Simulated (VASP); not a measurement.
Here is a VASP 6.6.1 calculation.

INCAR

```
PREC = Accurate ; ENCUT = 520
EDIFF = 1E-6 ; ISMEAR = -1
SIGMA = 0.1 ; LREAL = Auto
LASPH = T ; NELM = 100
ALGO = Fast ; ISIF = 2
LWAVE = F ; LCHARG = F
GGA = PE ; NBANDS = 70
```

The input KPOINTS:

```
Automatic mesh
0
Gamma
  2 2 2
```

POSCAR

```
Na7Mg8Sb8
1.0
    9.2809300000      0.0000000000      0.0000000000
    0.0000000000      9.2809300000      0.0000000000
    0.0000000000      0.0000000000      7.6194180000
Mg Na Sb
8 7 8
Direct
   -0.0034671094      0.0002234690     -0.0044387905
    0.2526056117      0.2525320200      0.0029710931
    0.0053641176      0.4977835195      0.0152207163
    0.2527057094      0.7451348087      0.0152208476
    0.4988237170      0.0017109277     -0.0157803391
    0.7487898303      0.2516619563     -0.0158067191
    0.4979641049      0.4978952540      0.0029608561
    0.7502697467      0.7539651737     -0.0044339345
    0.2506609790     -0.0042744639      0.6431273360
   -0.0076763859      0.2457374423      0.3609002682
    0.2479218139      0.5025973690      0.6464623676
   -0.0684114631      0.8188976751      0.4239124301
    0.5058706401      0.2447412059      0.3581633138
    0.7548869564      0.4998652075      0.6431386229
    0.5047351936      0.7581525774      0.3609410850
    0.2483385824      0.0011996643      0.2282397422
    0.0058836776      0.2529602098      0.7731482903
    0.2553097588      0.4951890597      0.2410016093
    0.0085161724      0.7419731643      0.7873084270
    0.7400959818      0.0103979881      0.2160780522
    0.4952678234      0.2552256078      0.7658822498
    0.7492940901      0.5021518318      0.2282385610
    0.4975366693      0.7446251615      0.7731661395
```

Potentials or basis: VASP PAW PBE potentials, release 64 (Mg, Na_pv, Sb).

Run with:

```sh
$ cat potpaw_PBE.64/Mg/POTCAR potpaw_PBE.64/Na_pv/POTCAR potpaw_PBE.64/Sb/POTCAR > POTCAR
$ mpirun -np 1 vasp_std > vasp.out
```

Task: Estimate the pressure.

Result: 0.7 GPa.

Task: Predict the band gap on the k mesh.

Result: None (metal or under the smearing width).

Forces in eV/Å, atoms in the order of the input:
```
Mg  -0.015  0.014 -0.003
Mg  -0.014  0.002  0.015
Mg  -0.007  0.010  0.013
Mg  -0.008  0.006  0.013
Mg   0.001 -0.005 -0.007
Mg   0.004  0.000 -0.007
Mg  -0.001  0.015  0.015
Mg  -0.014  0.015 -0.003
Na   0.017  0.010  0.015
Na  -0.008  0.011  0.006
Na  -0.006  0.006  0.013
Na   0.139 -0.139 -0.196
Na  -0.007  0.007  0.007
Na  -0.010 -0.017  0.015
Na  -0.010  0.009  0.006
Sb  -0.001 -0.012  0.006
Sb  -0.020  0.022  0.007
Sb  -0.016  0.008  0.017
Sb  -0.019  0.014  0.001
Sb   0.002 -0.002  0.043
Sb   0.009 -0.007  0.013
Sb   0.015  0.007  0.008
Sb  -0.031  0.028  0.004
```

Caveat: the k mesh is coarse (spacing up to 0.41 Å⁻¹), so the values aren't converged. Spin-orbit coupling is left out, which matters for the levels of Sb.

Cost: the PBE single point behind this (23 atoms in its input) took 9.4 min (wall time) on one MPI rank of Intel Xeon Platinum 8559C (Emerald Rapids). The host was shared with other jobs.
